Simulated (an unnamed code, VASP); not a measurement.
# Cross-check of HfS2 between VASP and the unnamed code

One calculation is typed for both programs; each brings its own data sets. How far apart do they land? Of the first pair: The two relaxations start from unlike cells of this crystal (the structure described is the unnamed code's start), so only their ends are compared.

Calculated with the unnamed code; plane waves, with VASP 6.6.1 beside it; RPBE.

## Step 1: Starting point

Symmetry: P-3m1, No. 164, trigonal system. The conventional cell has a = 3.640 Å, b = 3.640 Å, c = 6.056 Å, α = 90.00°, β = 90.00°, γ = 120.00°. Hf has 6 S at 2.54 Å nearest. Nearest to S lie 3 Hf at 2.54 Å. Farther neighbours and most contacts between anions are not listed.

## Step 2: unnamed code: relaxation of cell and atoms, RPBE

The unnamed code runs on its default PAW (the set named soft_2) files.

The relaxed volume is the usual yardstick between codes: in a stiff, nearly cubic crystal its relative difference is about their pressure difference at one cell divided by the bulk modulus.

Input file input.yaml:

```yaml
crystal:
  lattice:
    - [3.63966418, 0.0, 0.0]
    - [-1.81983209, 3.1520416411, 0.0]
    - [0.0, 0.0, 6.05556247]
  atoms:
    - { symbol: Hf, position: [0.0, 0.0, 0.0] }
    - { symbol: S, position: [0.66666667, 0.33333333, 0.76395205] }
    - { symbol: S, position: [0.33333333, 0.66666667, 0.23604795] }
kpoints:
  mp_grid: { grid: [9, 9, 4] }
hamiltonian:
  xc: rpbe
scf:
  occupations: { method: gaussian, width: 0.02 }
output:
  forces: true
  stress: true
  eigenvalues: true
relax:
  adjacent_minimum: "off"
  f_tol: 0.005
  max_steps: 80
  cell: { stress_tol: 0.05 }
```

Run with:

```
dft run input.yaml --threads 8 --pin off --max-ram 14336MiB --backend cpu --events-out ev --progress --plain --runs-dir out
```

Numbers of over 12 decimals in the logs are rounded to 6 here.

Log:

```text
Engine: dft, x86_64-unknown-linux-gnu
Pseudopotentials: kind: paw
Pseudopotential: Hf, paw, valence charge 26, recommended cutoff 420 eV (normal), Hf.paw
Pseudopotential: S, paw, valence charge 6, recommended cutoff 420 eV (normal), S.paw
Functional definition: RPBE
  parameter kappa = 0.804
  parameter beta = 0.066725
  exchange = rpbe_x(kappa = kappa, mu = beta*pi^2/3)
  correlation = pbe_c(beta = beta)
Crystal: 3 atoms, lattice volume = 69.472 Å³
Basis set: ecut = 420 eV, 1317 PW (Γ), exchange–correlation on 50×50×90 points (8 copies of the dense FFT grid, shifted against one another)
Bands: 23, of which v1, the nominal top of the filled ones, is band 19 counted from 1 (18 counted from 0)
Symmetry: 12 space group operations
Space group: P-3m1 (ITA 164), of the structure as read, at distance tolerance 4.1e-5 Å
k-points: 43 of 324
Non-local potential: Hf, projectors of the file, l = 0: 3, l = 1: 2, l = 2: 2, l = 3: 3
Non-local potential: S, projectors of the file, l = 0: 2, l = 1: 2, l = 2: 2
PAW form: soft (Blöchl's): semilocal exchange-correlation on the pseudo side does not see the compensation charge
PAW frozen core: Hf, regenerated for the run's functional, and the local potential with it (the file was generated under x = pbe(κ = 0.804, μ = 0.219515), c = pbe(β = 0.066725))
PAW frozen core: S, regenerated for the run's functional, and the local potential with it (the file was generated under x = pbe(κ = 0.804, μ = 0.219515), c = pbe(β = 0.066725))
PAW one-centre angular grid: Hf, 590 points (default); XC on 64 Gauss nodes
PAW one-centre angular grid: S, 110 points (default); XC on 64 Gauss nodes
Initial density: superposition of atomic densities (neutral atoms: chi_scale 0, normalization atom), corrected by the library's trained network
Initial wavefunctions: pseudopotential atomic-orbital guess
Functional: x = rpbe, c = pbe(β = 0.066725)
SCF iter   1: F=—  HF=-17549.544527 eV  |F-HF|=—  |Δ(HF+E_count)|=         —  Δρ=2.68e-3  dr2=3.48e-3  ethr=1.77e-3  ⟨swp⟩=6.0  Hψ=4315  notcnv=0
preconditioner: auto → Resta (q_TF=auto, 2.467 Å⁻¹)  ε∞=5.3  [insulator: Δε(μ)=1.289 eV  Ē_g=11.807 eV  σ=0.020 eV  W_gap=1.00  n_scr=22 (ndim 8)  ℏωp=24.4 eV  f_vac=0.109  D(μ)=0.00/eV (n_scr^D=0)  ε∞_Penn≈5.3]
SCF iter   2: F=—  HF=-17549.543928 eV  |F-HF|=—  |Δ(HF+E_count)|=   5.98e-4  Δρ=1.57e-3  dr2=1.17e-3  ethr=9.15e-6  ⟨swp⟩=2.0  Hψ=1996  notcnv=0
SCF iter   3: F=—  HF=-17549.544728 eV  |F-HF|=—  |Δ(HF+E_count)|=   7.99e-4  Δρ=4.16e-4  dr2=1.32e-4  ethr=3.08e-6  ⟨swp⟩=2.1  Hψ=1461  notcnv=0
SCF iter   4: F=—  HF=-17549.544760 eV  |F-HF|=—  |Δ(HF+E_count)|=   3.18e-5  Δρ=1.85e-4  dr2=2.65e-5  ethr=3.48e-7  ⟨swp⟩=2.0  Hψ=1796  notcnv=0
SCF iter   5: F=—  HF=-17549.544750 eV  |F-HF|=—  |Δ(HF+E_count)|=   9.74e-6  Δρ=8.00e-5  dr2=5.88e-6  ethr=6.98e-8  ⟨swp⟩=2.0  Hψ=1620  notcnv=0
SCF iter   6: F=—  HF=-17549.544761 eV  |F-HF|=—  |Δ(HF+E_count)|=   1.08e-5  Δρ=4.06e-5  dr2=2.17e-6  ethr=1.55e-8  ⟨swp⟩=2.0  Hψ=1634  notcnv=0
SCF iter   7: F=—  HF=-17549.544764 eV  |F-HF|=—  |Δ(HF+E_count)|=   2.93e-6  Δρ=2.09e-5  dr2=7.88e-7  ethr=5.71e-9  ⟨swp⟩=2.5  Hψ=1712  notcnv=0
SCF iter   8: F=-17549.544764 eV  HF=-17549.544764 eV  |F-HF|=1.34e-8  |Δ(HF+E_count)|=   2.23e-7  Δρ=2.60e-6  dr2=7.33e-9  ethr=2.63e-10  ⟨swp⟩=3.1  Hψ=4113  notcnv=0
SCF 1 converged in 8 iterations: F = -17549.544764 eV  dr2 = 7.33e-9
  greatest PAW one-centre occupation: 0.999 electrons in one spin orbital (limit 2), on the Hf atom at site 0 (counted from 0), in its partial waves of l = 0
relax step   1: F+E_penalty+E_count = -17549.54476397 eV  Δ(F+E_penalty+E_count) = +0.000e0 eV  max|allowed force component| = 3.263e-1 eV/Å  Δτ_max = 0.0000 Å  P = +4.200 GPa  Ω = 69.472 Å³  (8 SCF iters, dr2 threshold 1.00e-7 eV, accepted)
[...]
relax step  11: F+E_penalty+E_count = -17549.66039602 eV  Δ(F+E_penalty+E_count) = -6.801e-5 eV  max|allowed force component| = 7.054e-3 eV/Å  Δτ_max = 0.0207 Å  P = +0.031 GPa  Ω = 89.660 Å³  energy of the carried Pulay correction = -9.588e-4 eV  (8 SCF iters, dr2 threshold 6.45e-9 eV, accepted)
[...]
relax step  12: F+E_penalty+E_count = -17549.66036892 eV  Δ(F+E_penalty+E_count) = +2.710e-5 eV  max|allowed force component| = 1.070e-3 eV/Å  Δτ_max = 0.0024 Å  P = +0.001 GPa  Ω = 89.887 Å³  energy of the carried Pulay correction = -9.965e-4 eV  (7 SCF iters, dr2 threshold 3.11e-9 eV, accepted)
[...]
relax step  13: F+E_penalty+E_count = -17549.66145101 eV  Δ(F+E_penalty+E_count) = -1.082e-3 eV  max|allowed force component| = 1.413e-3 eV/Å  Δτ_max = 0.0000 Å  P = +0.000 GPa  Ω = 89.887 Å³  stress off target by 7.70e-3 GPa  SCF on the basis re-selected at this cell (its energy is not comparable with the rows above)  (6 SCF iters)
basis re-selected at this cell: Δ(F+E_penalty+E_count) = -1.082e-3 eV, ΔP = -0.001 GPa vs the last step (what re-selecting the basis moved, of the pressure what is left beyond the Pulay correction that the steps carried, after the strain that the cell walked since its last selection, with what the two solves' SCF thresholds leave and, on support functions, any second-order correction that the steps lacked; it is no measure of the basis error at this ecutwfc). The dense FFT grid was sized anew with the basis: this SCF ran on 25×25×54 points, the steps before it on 25×25×48, so part of this shift can come from that change (see relax.cell in the input reference). [rest of the remark cut]
SCF converged after 6 iterations
Free energy (F): -17549.661451 eV
Harris-Foulkes:  -17549.661451 eV  (|F-HF|=0.00e0)
Internal energy: -17549.661451 eV  (E = F + TS)
E sigma→0 (E₀):  -17549.661451 eV
Fermi energy:    5.789710 eV
--- Per-component energies (eV) ---
  E_band       = -355.714351
  E_kinetic    = 631.407221
  E_local      = -10728.919424  (includes V_loc(G=0)·N_el)
  E_nonlocal   = -1189.718642
  E_hartree    = 4976.288007
  E_xc         = -494.072670
  E_vxc        = -439.200508  (∫ρ·V_xc dr)
  E_paw        = -8145.356424  (= ΣΔE_a)
  E_vpaw       = 1418.141073  (= ΣTr[D̂ρ^β])
  E_aug_tail   = 0.000002  (compensation charges beyond the density's cutoff)
  E_ewald      = -2599.030407
  E_core_change = -0.259113  (= ΣΔE_core)
  E_smearing   = -0.000000  (= −TS)
  E_closure    = 0.000000  (closes the sum)
  Σ components = -17549.661451   (vs F -17549.661451, Δ=0.00e0)
--- Forces (eV/Å), atoms counted from 1 ---
  atom   1  Hf     0.00000000     0.00000000     0.00000000
  atom   2  S      0.00000000     0.00000000     0.00141272
  atom   3  S     -0.00000000    -0.00000000    -0.00141272
  max |Σ_I F_I| component: 1.85e-17 eV/Å
--- Stress (GPa, compression-positive) ---
       -0.003127       0.000000      -0.000000
        0.000000      -0.003127       0.000000
       -0.000000       0.000000       0.007704
  P = ⅓ Tr σ = 0.0005 GPa (0.005 kbar)
--- Band table (eV; the first three rows and the last of 43) ---
  k-point 0: bands = [... 15 lower, 2.5410, 4.4916, 5.0680, 5.0680, 7.2222, 7.2222, 7.9101, 10.2074]
  k-point 1: bands = [... 15 lower, 2.5414, 4.3449, 5.0664, 5.0664, 7.2216, 7.2216, 7.9771, 10.5967]
  k-point 2: bands = [... 15 lower, 2.5418, 4.2027, 5.0649, 5.0649, 7.2211, 7.2211, 8.0315, 10.7544]
  k-point 42: bands = [... 15 lower, 1.8344, 3.3629, 3.3629, 3.4006, 7.9108, 8.7038, 8.7038, 11.0164]
--- Relaxed structure (11 steps of the walk, 11 accepted, 2 SCFs on fresh bases) ---
  F+E_penalty+E_count = -17549.66145101 eV   max|allowed force component| = 1.413e-3 eV/Å   (the final SCF, on the basis selected at the relaxed cell)
  cell:  # Å, volume = 89.8875 Å³
    - [3.688499, 0, 7.361215778941116e-17]
    - [-1.844249, 3.194334, -3.680607889470558e-17]
    - [1.2247366734998932e-16, 0, 7.629030]
  atoms:
    - { symbol: Hf, position: [0, 0, 0] }
    - { symbol: S, position: [0.666667, 0.333333, 0.810269] }
    - { symbol: S, position: [0.333333, 0.666667, 0.189731] }
```

Run time: 4.8 s. Hardware: 8 threads of AMD EPYC 9R45 (Zen 5), shared host; peak memory 0.59 GiB.

## Step 3: VASP: relaxation of cell and atoms, RPBE

Its own start cell and the same functional, mesh and smearing now go to VASP, with its own data sets.

Lines of VASP's logs that name or quote its potential files are left out.

Input file INCAR:

```
SYSTEM = HfS2
PREC = Accurate
ENCUT = 500
EDIFF = 1E-07
NELM = 120
ISMEAR = 0
SIGMA = 0.02
LREAL = .FALSE.
ALGO = Normal
GGA = RP
NBANDS = 17
LASPH = .TRUE.
LORBIT = 11
LWAVE = .FALSE.
LCHARG = .FALSE.
ISIF = 3
IBRION = 2
NSW = 80
EDIFFG = -0.005
GGA_COMPAT = .FALSE.
NELMIN = 4
EFERMI = MIDGAP
KPAR = 2
```

Input file POSCAR:

```
HfS2
1.0
    3.6784935521      0.0000000000      0.0000000000
   -1.8392467761      3.1856693940      0.0000000000
    0.0000000000      0.0000000000      7.4140866024
Hf S
1 2
Direct
    0.0000000000      0.0000000000      0.0000000000
    0.6666667195      0.3333334391      0.8049924846
    0.3333332805      0.6666665609      0.1950075154
```

Input file KPOINTS:

```
Automatic mesh
0
Gamma
9 9 4
0 0 0
```

PAW data sets: Hf_pv and S (PBE family, release 64).

Run with:

```
mpirun -np 2 vasp_std
```

Log:

```text
[banner, memory and clock lines left out]
running    2 mpi-ranks, on    1 nodes
 distrk:  each k-point on    1 cores,    2 groups
 distr:  one band on    1 cores,    1 groups

 POSCAR found type information on POSCAR HfS
 POSCAR found :  2 types and       3 ions
|                                                                             |
|               ----> ADVICE to this user running VASP <----                  |
|                                                                             |
|     You enforced a specific xc type in the INCAR file but a different       |
|     [... a line on the potential file left out ...]
|     I HOPE YOU KNOW WHAT YOU ARE DOING!                                     |
|                                                                             |

 LDA part: xc-table for (Slater+PW92), standard interpolation
 POSCAR, INCAR and KPOINTS ok, starting setup
 FFT: planning ... GRIDC
 FFT: planning ... GRID_SOFT
 FFT: planning ... GRID
 WAVECAR not read
 entering main loop
       N       E                     dE             d eps       ncg     rms          rms(c)
DAV:   1     0.946836359093E+02    0.94684E+02   -0.10684E+04  1518   0.108E+03
DAV:   2    -0.175120387902E+02   -0.11220E+03   -0.10897E+03  1903   0.229E+02
DAV:   3    -0.238384454251E+02   -0.63264E+01   -0.63025E+01  1964   0.489E+01
DAV:   4    -0.239323054208E+02   -0.93860E-01   -0.93791E-01  2066   0.680E+00
DAV:   5    -0.239348858239E+02   -0.25804E-02   -0.25796E-02  2079   0.104E+00    0.462E+01
DAV:   6    -0.220852410207E+02    0.18496E+01   -0.50302E+00  1723   0.109E+01    0.353E+01
DAV:   7    -0.220830704481E+02    0.21706E-02   -0.19141E+00  2025   0.798E+00    0.354E+00
DAV:   8    -0.220033599863E+02    0.79710E-01   -0.39531E-01  1712   0.344E+00    0.184E+00
DAV:   9    -0.220005276298E+02    0.28324E-02   -0.28628E-02  1979   0.108E+00    0.884E-01
DAV:  10    -0.220004456439E+02    0.81986E-04   -0.36140E-03  1862   0.313E-01    0.392E-01
DAV:  11    -0.220003639798E+02    0.81664E-04   -0.30078E-04  1987   0.121E-01    0.154E-01
DAV:  12    -0.220003274419E+02    0.36538E-04   -0.55497E-05  1995   0.471E-02    0.533E-02
DAV:  13    -0.220003156680E+02    0.11774E-04   -0.20929E-05  2029   0.273E-02    0.240E-02
DAV:  14    -0.220003140597E+02    0.16083E-05   -0.29364E-06  2051   0.118E-02    0.565E-03
DAV:  15    -0.220003141680E+02   -0.10828E-06   -0.16363E-07  1594   0.244E-03    0.493E-03
DAV:  16    -0.220003141694E+02   -0.13715E-08   -0.48540E-08  1248   0.146E-03
   1 F= -.22000314E+02 E0= -.22000314E+02  d E =-.220003E+02
[... from here on, the cycles between the ionic steps are left out ...]
   2 F= -.22000319E+02 E0= -.22000319E+02  d E =-.457170E-05
   3 F= -.22000322E+02 E0= -.22000322E+02  d E =-.793935E-05
   5 F= -.22000323E+02 E0= -.22000323E+02  d E =-.115390E-05
   6 F= -.22000326E+02 E0= -.22000326E+02  d E =-.419482E-05
   7 F= -.22000333E+02 E0= -.22000333E+02  d E =-.103245E-04
   8 F= -.22000344E+02 E0= -.22000344E+02  d E =-.220660E-04
   9 F= -.22000366E+02 E0= -.22000366E+02  d E =-.435367E-04
  10 F= -.22000401E+02 E0= -.22000401E+02  d E =-.784317E-04
  11 F= -.22000439E+02 E0= -.22000439E+02  d E =-.116648E-03
  12 F= -.22000463E+02 E0= -.22000463E+02  d E =-.244886E-04
  13 F= -.22000464E+02 E0= -.22000464E+02  d E =-.250928E-04
 curvature:  -2.13 expect dE=-0.807E-04 dE for cont linesearch -0.391E-06
 trial: gam= 0.97623 g(F)=  0.197E-05 g(S)=  0.359E-04 ort =-0.628E-05 (trialstep = 0.112E+01)
 search vector abs. value=  0.231E-03
 bond charge predicted
       N       E                     dE             d eps       ncg     rms          rms(c)
DAV:   1    -0.220008514710E+02   -0.38748E-03   -0.25851E-02  1464   0.945E-01    0.153E-01
DAV:   2    -0.220005914320E+02    0.26004E-03   -0.13116E-03  1539   0.232E-01    0.965E-02
DAV:   3    -0.220005286842E+02    0.62748E-04   -0.11519E-04  1900   0.595E-02    0.422E-02
DAV:   4    -0.220005011046E+02    0.27580E-04   -0.29559E-05  1889   0.269E-02    0.215E-02
DAV:   5    -0.220004869497E+02    0.14155E-04   -0.17525E-05  1933   0.208E-02    0.963E-03
DAV:   6    -0.220004825088E+02    0.44409E-05   -0.35043E-06  2083   0.104E-02    0.462E-03
DAV:   7    -0.220004818099E+02    0.69886E-06   -0.48052E-07  2141   0.356E-03    0.300E-03
DAV:   8    -0.220004815898E+02    0.22013E-06   -0.13949E-07  1775   0.215E-03    0.125E-03
DAV:   9    -0.220004815895E+02    0.29991E-09   -0.20444E-08  1249   0.953E-04
  14 F= -.22000482E+02 E0= -.22000482E+02  d E =-.175876E-04
 trial-energy change:   -0.000018  1 .order   -0.000013   -0.000035    0.000009
 step:   0.9644(harm=  0.8828)  dis= 0.00116  next Energy=   -22.000482 (dE=-0.182E-04)
 reached required accuracy - stopping structural energy minimisation
```

From OUTCAR (step 3):

```text
ion  position               nearest neighbor table
   1  0.000  0.000  0.000-   3 2.57   2 2.57   2 2.57   3 2.57   2 2.57   3 2.57
   2  0.667  0.333  0.805-   1 2.57   1 2.57   1 2.57
   3  0.333  0.667  0.195-   1 2.57   1 2.57   1 2.57

  LATTYP: Found a hexagonal cell.
 ALAT       =     3.6784935521
 C/A-ratio  =     2.0155225223

 Subroutine GETGRP returns: Found 12 space group operations
 (whereof 12 operations were pure point group operations)

The static configuration has the point symmetry D_3d.

 Found     43 irreducible k-points:

   k-points           NKPTS =     43   k-points in BZ     NKDIM =     43   number of bands    NBANDS=     17

   dimension x,y,z NGX =    28 NGY =   28 NGZ =   54
   dimension x,y,z NGXF=    56 NGYF=   56 NGZF=  108

   ENCUT  =  500.0 eV  36.75 Ry    6.06 a.u.   6.71  6.71 13.52*2*pi/ulx,y,z

   NELECT =      22.0000    total number of electrons

 k-points in reciprocal lattice and weights: Automatic mesh
   0.00000000  0.00000000  0.00000000       0.003
   0.11111111  0.00000000  0.00000000       0.019
   0.22222222 -0.00000000  0.00000000       0.019
   0.33333333  0.00000000  0.00000000       0.019
   0.44444444 -0.00000000  0.00000000       0.019
   0.11111111  0.11111111  0.00000000       0.019
   0.22222222  0.11111111  0.00000000       0.037
   0.33333333  0.11111111  0.00000000       0.037
   0.44444444  0.11111111  0.00000000       0.019
[...]
0.33333333  0.22222222  0.50000000       0.037
   0.33333333  0.33333333  0.50000000       0.006

 average (electrostatic) potential at core
       1 -41.7537       2 -89.3986       3 -89.3986

 E-fermi :   1.6595

 k-point     1 :       0.0000    0.0000    0.0000
  band No.  band energies     occupation
    ...
      7      -1.5756      2.00000
      8      -1.5756      2.00000
      9       0.3666      2.00000
     10       0.9439      2.00000
     11       0.9439      2.00000
     12       3.1055      0.00000
     13       3.1055      0.00000
     14       3.7805      0.00000
     15       6.1626      0.00000
     16       6.6405      0.00000
    ...

 k-point     2 :       0.1111    0.0000    0.0000
  band No.  band energies     occupation
    ...
      7      -1.8084      2.00000
      8      -1.5071      2.00000
      9       0.1727      2.00000
     10       0.5673      2.00000
     11       0.6488      2.00000
     12       3.1113      0.00000
     13       3.4883      0.00000
     14       4.0179      0.00000
     15       6.1332      0.00000
     16       6.5747      0.00000
    ...

 k-point     3 :       0.2222   -0.0000    0.0000
  band No.  band energies     occupation
    ...
      7      -2.1149      2.00000
      8      -1.3648      2.00000
      9      -1.0730      2.00000
     10       0.1884      2.00000
     11       0.6227      2.00000
     12       2.8505      0.00000
     13       4.1609      0.00000
     14       4.4979      0.00000
     15       6.0686      0.00000
     16       6.5868      0.00000
    ...

  Total        0.0081323      0.0081323     -0.0080050     -0.0000000      0.0000000     -0.0000000
  in kB        0.1483451      0.1483451     -0.1460240     -0.0000000      0.0000000     -0.0000000
  external PRESSURE =       0.0502221 kB  Pullay stress =       0.0000000 kB

  energy-cutoff  :      500.00
  volume of cell :       87.83
      direct lattice vectors                 reciprocal lattice vectors
     3.677836638  0.000000000 -0.000000000     0.271898972  0.156980918  0.000000000
    -1.838918319  3.185100489  0.000000000    -0.000000000  0.313961837  0.000000000
     0.000000000 -0.000000000  7.497805310     0.000000000  0.000000000  0.133372361

 POSITION                                       TOTAL-FORCE (eV/Angst)
 -----------------------------------------------------------------------------------
      0.00000      0.00000      0.00000         0.000000      0.000000      0.000000
      1.83892      1.06170      6.05168         0.000000     -0.000000      0.004966
      0.00000      2.12340      1.44612        -0.000000      0.000000     -0.004966
 -----------------------------------------------------------------------------------
    total drift:                               -0.000000     -0.000000      0.000000

  FREE ENERGIE OF THE ION-ELECTRON SYSTEM (eV)
  ---------------------------------------------------
  free  energy   TOTEN  =       -22.0004815895 eV

  energy  without entropy=      -22.0004815895  energy(sigma->0) =      -22.00048159

 reached required accuracy - stopping structural energy minimisation

 total charge
# of ion       s       p       d       tot
------------------------------------------
    1        0.305   6.492   1.374   8.171
    2        1.342   2.434   0.000   3.777
    3        1.342   2.434   0.000   3.777
--------------------------------------------------
tot          2.990  11.360   1.374  15.724

[... 3 further parts left out ...]
```

CONTCAR:

```
HfS2
   1.00000000000000
     3.6778366378363332    0.0000000000000106   -0.0000000000000002
    -1.8389183189681495    3.1851004892735917    0.0000000000000001
     0.0000000000000000   -0.0000000000000002    7.4978053101694027
  Hf              S
     1     2
Direct
     0.0000000000000000    0.0000000000000000    0.0000000000000000
     0.6666667195000002    0.3333334391000022    0.8071269075941627
     0.3333332804999998    0.6666665608999978    0.1928730924058371
```

## Step 4: Comparison

Known differences besides the potentials themselves: the data sets hold 38 valence electrons in the unnamed code (on its default PAW (the set named soft_2) files) and 22 in VASP; the cutoff is 420 eV in the unnamed code and 500 eV in VASP; the unnamed code makes its cores anew for this functional, VASP keeps those of its PBE data sets; the unnamed code adds a Pulay correction to the stress that steers its cell, VASP none. Total energies have different zeros and are not compared.

Both answers:

```tsv
quantity	unnamed code	VASP	difference
volume (Å³)	89.89	87.83	+2.34 %
edge a after relaxation, in the typed setting (Å)	3.688	3.678	+0.29 %
edge c after relaxation, in the typed setting (Å)	7.629	7.498	+1.75 %
```

(Continued in part 2 of 2.)

[Lines on the potential files, build, host, timing and source positions are cut from VASP's logs without a mark.]

[Logs are printed without paths, hosts, clocks, repeated set-up lines and the standing remarks that a program may print on its own settings, such as how far it seeks lower states.]

[Hosts, paths, dates, database ids (printed as entryN), source tags and the programs' standing remarks are cut or masked in the printed files.]

[VASP runs that did not converge can be left out without a line of their own.]
